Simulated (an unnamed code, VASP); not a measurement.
**MnSe: VASP beside the unnamed code**

One calculation is typed for both programs; each brings its own data sets and cutoff. How far apart do they land? The cell comes out of the VASP series on this material, whose earlier steps may have relaxed, scaled or displaced it; both programs get it as it stands.

Main program and level: unnamed code; plane waves, with VASP 6.6.1 beside it; relaxation of cell and atoms at PBEsol.

**1. The starting structure**

It takes space group Fm-3m (No. 225, cubic). The conventional cell has a = 5.296 Å, b = 5.296 Å, c = 5.296 Å, α = 90.00°, β = 90.00°, γ = 90.00°. Nearest to Se lie 6 Mn at 2.65 Å. Nearest to Mn lie 6 Se at 2.65 Å. Farther neighbours and most contacts between anions are not listed. That group holds within 0.01 Å; judged at 0.001 Å it is R-3m (No. 166).

**2. VASP: relaxation of cell and atoms, PBEsol**

The relaxed volume is the usual yardstick between codes: its relative difference is about their pressure difference at one cell divided by the bulk modulus.

Lines of VASP's logs that name or quote its potential files are left out.

File INCAR:

```
SYSTEM = MnSe
PREC = Accurate
ENCUT = 450
EDIFF = 1E-06
NELM = 100
ISMEAR = 0
SIGMA = 0.05
LREAL = .FALSE.
ALGO = Normal
GGA = PS
NBANDS = 27
ISPIN = 2
MAGMOM = 0 0 4 -4
LMAXMIX = 4
LORBIT = 11
LWAVE = .FALSE.
LCHARG = .FALSE.
KPAR = 8
IBRION = 2
NSW = 50
ISIF = 3
EDIFFG = -0.006
```

File POSCAR:

```
MnSe
1.0
    0.0000000000      2.6498305508      2.6498305508
    2.6498305508      0.0000000000      2.6498305508
    5.2918215177      5.2918215177      0.0078395839
Se Mn
2 2
Direct
    0.5000000000      0.5000000000      0.2500000000
    0.5000000000      0.5000000000      0.7500000000
    0.0000000000      0.0000000000      0.0000000000
    0.0000000000      0.0000000000      0.5000000000
```

File KPOINTS:

```
Automatic mesh
0
Gamma
12 12 12
0 0 0
```

The projector-augmented-wave data sets are Se and Mn_pv (PBE family, release 64).

Started as:

```bash
> mpirun -np 8 vasp_std
```

Numbers of over 12 decimals in the logs are rounded to 6 here.

The program printed:

```text
[banner, memory and clock lines left out]
running    8 mpi-ranks, on    1 nodes
 distrk:  each k-point on    1 cores,    8 groups
 distr:  one band on    1 cores,    1 groups

 POSCAR found type information on POSCAR SeMn
 POSCAR found :  2 types and       4 ions
|                                                                             |
|           W    W    AA    RRRRR   N    N  II  N    N   GGGG   !!!           |
|           W    W   A  A   R    R  NN   N  II  NN   N  G    G  !!!           |
|           W    W  A    A  R    R  N N  N  II  N N  N  G       !!!           |
|           W WW W  AAAAAA  RRRRR   N  N N  II  N  N N  G  GGG   !            |
|           WW  WW  A    A  R   R   N   NN  II  N   NN  G    G                |
|           W    W  A    A  R    R  N    N  II  N    N   GGGG   !!!           |
|                                                                             |
|     For optimal performance we recommend to set                             |
|       NCORE = 2 up to number-of-cores-per-socket                            |
|     NCORE specifies how many cores store one orbital (NPAR=cpu/NCORE).      |
|     This setting can greatly improve the performance of VASP for DFT.       |
|     The default, NCORE=1 might be grossly inefficient on modern             |
|     multi-core architectures or massively parallel machines. Do your        |
|     Unfortunately you need to use the default for GW and RPA                |
|     calculations (for HF NCORE is supported but not extensively tested      |
|     yet).                                                                   |
|                                                                             |

|                                                                             |
|               ----> ADVICE to this user running VASP <----                  |
|                                                                             |
|     You enforced a specific xc type in the INCAR file but a different       |
|     [... a line on the potential file left out ...]
|     I HOPE YOU KNOW WHAT YOU ARE DOING!                                     |
|                                                                             |

 LDA part: xc-table for (Slater+PW92), standard interpolation
 POSCAR, INCAR and KPOINTS ok, starting setup
 FFT: planning ... GRIDC
 FFT: planning ... GRID_SOFT
 FFT: planning ... GRID
 WAVECAR not read
 entering main loop
       N       E                     dE             d eps       ncg     rms          rms(c)
DAV:   1     0.342318389380E+03    0.34232E+03   -0.19494E+04 22388   0.135E+03
DAV:   2    -0.466789300933E+01   -0.34699E+03   -0.33573E+03 20686   0.388E+02
DAV:   3    -0.294266491083E+02   -0.24759E+02   -0.24203E+02 23732   0.107E+02
DAV:   4    -0.300874336945E+02   -0.66078E+00   -0.65831E+00 23430   0.167E+01
DAV:   5    -0.300956313670E+02   -0.81977E-02   -0.81954E-02 23125   0.223E+00    0.138E+01
DAV:   6    -0.284360179994E+02    0.16596E+01   -0.18636E+01 23439   0.412E+01    0.130E+01
DAV:   7    -0.282821534423E+02    0.15386E+00   -0.25740E+00 21550   0.174E+01    0.710E+00
DAV:   8    -0.282880379285E+02   -0.58845E-02   -0.17585E-01 24828   0.281E+00    0.380E+00
DAV:   9    -0.282741610575E+02    0.13877E-01   -0.35586E-02 23781   0.204E+00    0.403E-01
DAV:  10    -0.282767561547E+02   -0.25951E-02   -0.10413E-02 22765   0.807E-01    0.167E-01
DAV:  11    -0.282770162226E+02   -0.26007E-03   -0.80870E-04 22007   0.179E-01    0.883E-02
DAV:  12    -0.282770491296E+02   -0.32907E-04   -0.31037E-04 23607   0.869E-02    0.544E-02
DAV:  13    -0.282770547293E+02   -0.55997E-05   -0.20698E-05 22799   0.304E-02    0.289E-02
DAV:  14    -0.282770565909E+02   -0.18616E-05   -0.45910E-06 21764   0.232E-02    0.995E-03
DAV:  15    -0.282770570052E+02   -0.41425E-06   -0.13074E-06 15089   0.960E-03
   1 F= -.28277057E+02 E0= -.28277057E+02  d E =-.282771E+02  mag=    -0.0000
 curvature:   0.00 expect dE= 0.000E+00 dE for cont linesearch  0.000E+00
 trial: gam= 0.00000 g(F)=  0.292E-58 g(S)=  0.192E-03 ort = 0.000E+00 (trialstep = 0.100E+01)
 search vector abs. value=  0.192E-03
 bond charge predicted
       N       E                     dE             d eps       ncg     rms          rms(c)
DAV:   1    -0.282805674030E+02   -0.35108E-02   -0.60139E-02 21585   0.282E+00    0.556E-01
DAV:   2    -0.282774440487E+02    0.31234E-02   -0.19760E-02 21654   0.172E+00    0.509E-01
DAV:   3    -0.282772830963E+02    0.16095E-03   -0.82415E-04 21531   0.340E-01    0.949E-02
DAV:   4    -0.282771690523E+02    0.11404E-03   -0.43595E-04 24583   0.150E-01    0.581E-02
DAV:   5    -0.282771430572E+02    0.25995E-04   -0.12852E-04 22279   0.962E-02    0.319E-02
DAV:   6    -0.282771401206E+02    0.29367E-05   -0.10411E-05 21865   0.215E-02    0.927E-03
DAV:   7    -0.282771404442E+02   -0.32362E-06   -0.18680E-06 12965   0.121E-02
   2 F= -.28277140E+02 E0= -.28277140E+02  d E =-.834390E-04  mag=     0.0000
 trial-energy change:   -0.000083  1 .order   -0.000097   -0.000192   -0.000001
 step:   1.0107(harm=  1.0062)  dis= 0.00000  next Energy=   -28.277140 (dE=-0.834E-04)
 reached required accuracy - stopping structural energy minimisation
```

Parts of OUTCAR (step 2):

```text
ion  position               nearest neighbor table
   1  0.500  0.500  0.250-   3 2.65   4 2.65   3 2.65   4 2.65   3 2.65   4 2.65
   2  0.500  0.500  0.750-   3 2.65   4 2.65   3 2.65   4 2.65   4 2.65   3 2.65
   3  0.000  0.000  0.000-   1 2.65   2 2.65   1 2.65   2 2.65   2 2.65   1 2.65
   4  0.000  0.000  0.500-   1 2.65   2 2.65   1 2.65   2 2.65   1 2.65   2 2.65

  LATTYP: Found a trigonal (rhomboedric) cell.
 ALAT       =     6.4779323486
 COS(alpha) =     0.8326740153

 Subroutine GETGRP returns: Found 12 space group operations
 (whereof 12 operations were pure point group operations)

The static configuration has the point symmetry D_3d.

 Found    189 irreducible k-points:

   k-points           NKPTS =    189   k-points in BZ     NKDIM =    189   number of bands    NBANDS=     27

   dimension x,y,z NGX =    28 NGY =   28 NGZ =   54
   dimension x,y,z NGXF=    56 NGYF=   56 NGZF=  108

   ENCUT  =  450.0 eV  33.07 Ry    5.75 a.u.   6.48  6.48 12.94*2*pi/ulx,y,z

   NELECT =      38.0000    total number of electrons

 k-points in reciprocal lattice and weights: Automatic mesh
   0.00000000  0.00000000  0.00000000       0.001
   0.08333333  0.00000000  0.00000000       0.003
   0.16666667  0.00000000  0.00000000       0.003
   0.25000000  0.00000000 -0.00000000       0.003
   0.33333333  0.00000000  0.00000000       0.003
   0.41666667  0.00000000  0.00000000       0.003
   0.50000000  0.00000000 -0.00000000       0.002
   0.08333333  0.08333333 -0.00000000       0.003
   0.16666667  0.08333333 -0.00000000       0.007
[...]
0.00000000  0.00000000  0.50000000       0.001
   0.50000000  0.00000000  0.50000000       0.002

 average (electrostatic) potential at core
       1 -52.1807       2 -52.1807       3 -68.4689       4 -68.4689

 E-fermi :   6.4463

 spin component 1
 k-point     1 :       0.0000    0.0000    0.0000
  band No.  band energies     occupation
    ...
     15       4.8283      1.00000
     16       4.8283      1.00000
     17       5.0353      1.00000
     18       5.0353      1.00000
     19       5.0687      1.00000
     20       7.0358      0.00000
     21       7.0358      0.00000
     22       7.1413      0.00000
     23       8.4804      0.00000
     24       8.8646      0.00000
    ...

 k-point     2 :       0.0833    0.0000    0.0000
  band No.  band energies     occupation
    ...
     15       4.2622      1.00000
     16       4.4671      1.00000
     17       4.5509      1.00000
     18       5.3918      1.00000
     19       5.4846      1.00000
     20       7.0242      0.00000
     21       7.1281      0.00000
     22       7.1672      0.00000
     23       8.3626      0.00000
     24       8.5639      0.00000
    ...

 k-point     3 :       0.1667    0.0000    0.0000
  band No.  band energies     occupation
    ...
     15       3.5455      1.00000
     16       4.0437      1.00000
     17       4.1472      1.00000
     18       5.6655      1.00000
     19       5.7707      1.00000
     20       6.9196      0.00000
     21       7.2696      0.00000
     22       7.3699      0.00000
     23       8.0835      0.00000
     24       8.0835      0.00000
    ...

 k-point     4 :       0.2500    0.0000   -0.0000
  band No.  band energies     occupation
    ...
     15       3.4157      1.00000
     16       3.8648      1.00000
     17       3.9725      1.00000
     18       5.6552      1.00000
     19       5.7972      1.00000
     20       6.7976      0.00000
     21       7.3700      0.00000
     22       7.4777      0.00000
     23       8.0669      0.00000
     24       8.1893      0.00000
    ...

 k-point     5 :       0.3333    0.0000    0.0000
  band No.  band energies     occupation
    ...
     15       3.3666      1.00000
     16       3.8156      1.00000
     17       3.8533      1.00000
     18       5.4225      1.00000
     19       5.6903      1.00000
     20       6.7165      0.00000
     21       7.4704      0.00000
     22       7.4796      0.00000
     23       8.4096      0.00000
     24       8.4594      0.00000
    ...

 k-point     6 :       0.4167    0.0000    0.0000
  band No.  band energies     occupation
    ...
     15       3.2840      1.00000
     16       3.7143      1.00000
     17       3.7957      1.00000
     18       5.1881      1.00000
     19       5.5821      1.00000
     20       6.6604      0.00000
     21       7.5476      0.00000
     22       7.5903      0.00000
     23       7.8602      0.00000
     24       8.8273      0.00000
    ...

  Total        0.0054599      0.0054599      0.0054599     -0.0114930      0.0114930      0.0114930
  in kB        0.1180930      0.1180930      0.1180930     -0.2485816      0.2485816      0.2485816
  external PRESSURE =       0.1180930 kB  Pullay stress =       0.0000000 kB

  energy-cutoff  :      450.00
  volume of cell :       74.08
      direct lattice vectors                 reciprocal lattice vectors
     0.000000000  2.648209206  2.648209206    -0.188987191  0.188626480  0.188987191
     2.648209206  0.000000000  2.648209206     0.188626480 -0.188987191  0.188987191
     5.286328671  5.286328671  0.010089742     0.094673950  0.094673950 -0.094673950

 POSITION                                       TOTAL-FORCE (eV/Angst)
 -----------------------------------------------------------------------------------
      2.64569      2.64569      2.65073         0.000000      0.000000     -0.000000
      5.28885      5.28885      2.65578         0.000000      0.000000     -0.000000
      5.28633      7.93454      2.65830        -0.000000     -0.000000      0.000000
      2.64316      5.29137      2.65325        -0.000000     -0.000000      0.000000
 -----------------------------------------------------------------------------------
    total drift:                                0.000000      0.000000      0.000000

  FREE ENERGIE OF THE ION-ELECTRON SYSTEM (eV)
  ---------------------------------------------------
  free  energy   TOTEN  =       -28.2771404442 eV

  energy  without entropy=      -28.2771404099  energy(sigma->0) =      -28.27714043

 reached required accuracy - stopping structural energy minimisation

 total charge
# of ion       s       p       d       tot
------------------------------------------
    1        1.447   2.416   0.043   3.906
    2        1.447   2.416   0.043   3.906
    3        0.231   6.177   4.989  11.397
    4        0.231   6.177   4.989  11.397
--------------------------------------------------
tot          3.356  17.185  10.065  30.606

 magnetization (x)
# of ion       s       p       d       tot
------------------------------------------
    1        0.000   0.000   0.000   0.000
    2        0.000   0.000   0.000   0.000
    3        0.017   0.016   4.045   4.077
    4       -0.017  -0.016  -4.045  -4.077
--------------------------------------------------
tot          0.000   0.000   0.000   0.000

[... 1 further part left out ...]
```

The magnetic state follows from one typed start and may not be the lowest. The gap is read on the k-mesh alone, so it is an upper bound where the band edges lie off the mesh. LASPH is off, so gradient terms of the non-spherical density inside the spheres are left out; for open d or f shells this can shift gaps and moments. The PAW data sets were made with PBE, which is usual practice but a small mismatch for other functionals. The run keeps the 12 symmetry operations of its start, so it cannot find a distortion of lower symmetry.

(Continued in part 2 of 2.)

[Lines on the potential files, build, host, timing and source positions are cut from VASP's logs without a mark.]

[Logs are printed without paths, hosts, clocks, repeated set-up lines and the standing remarks that a program may print on its own settings, such as how far it seeks lower states.]

[Hosts, paths, dates, database ids (printed as entryN), source tags and the programs' standing remarks are cut or masked in the printed files.]
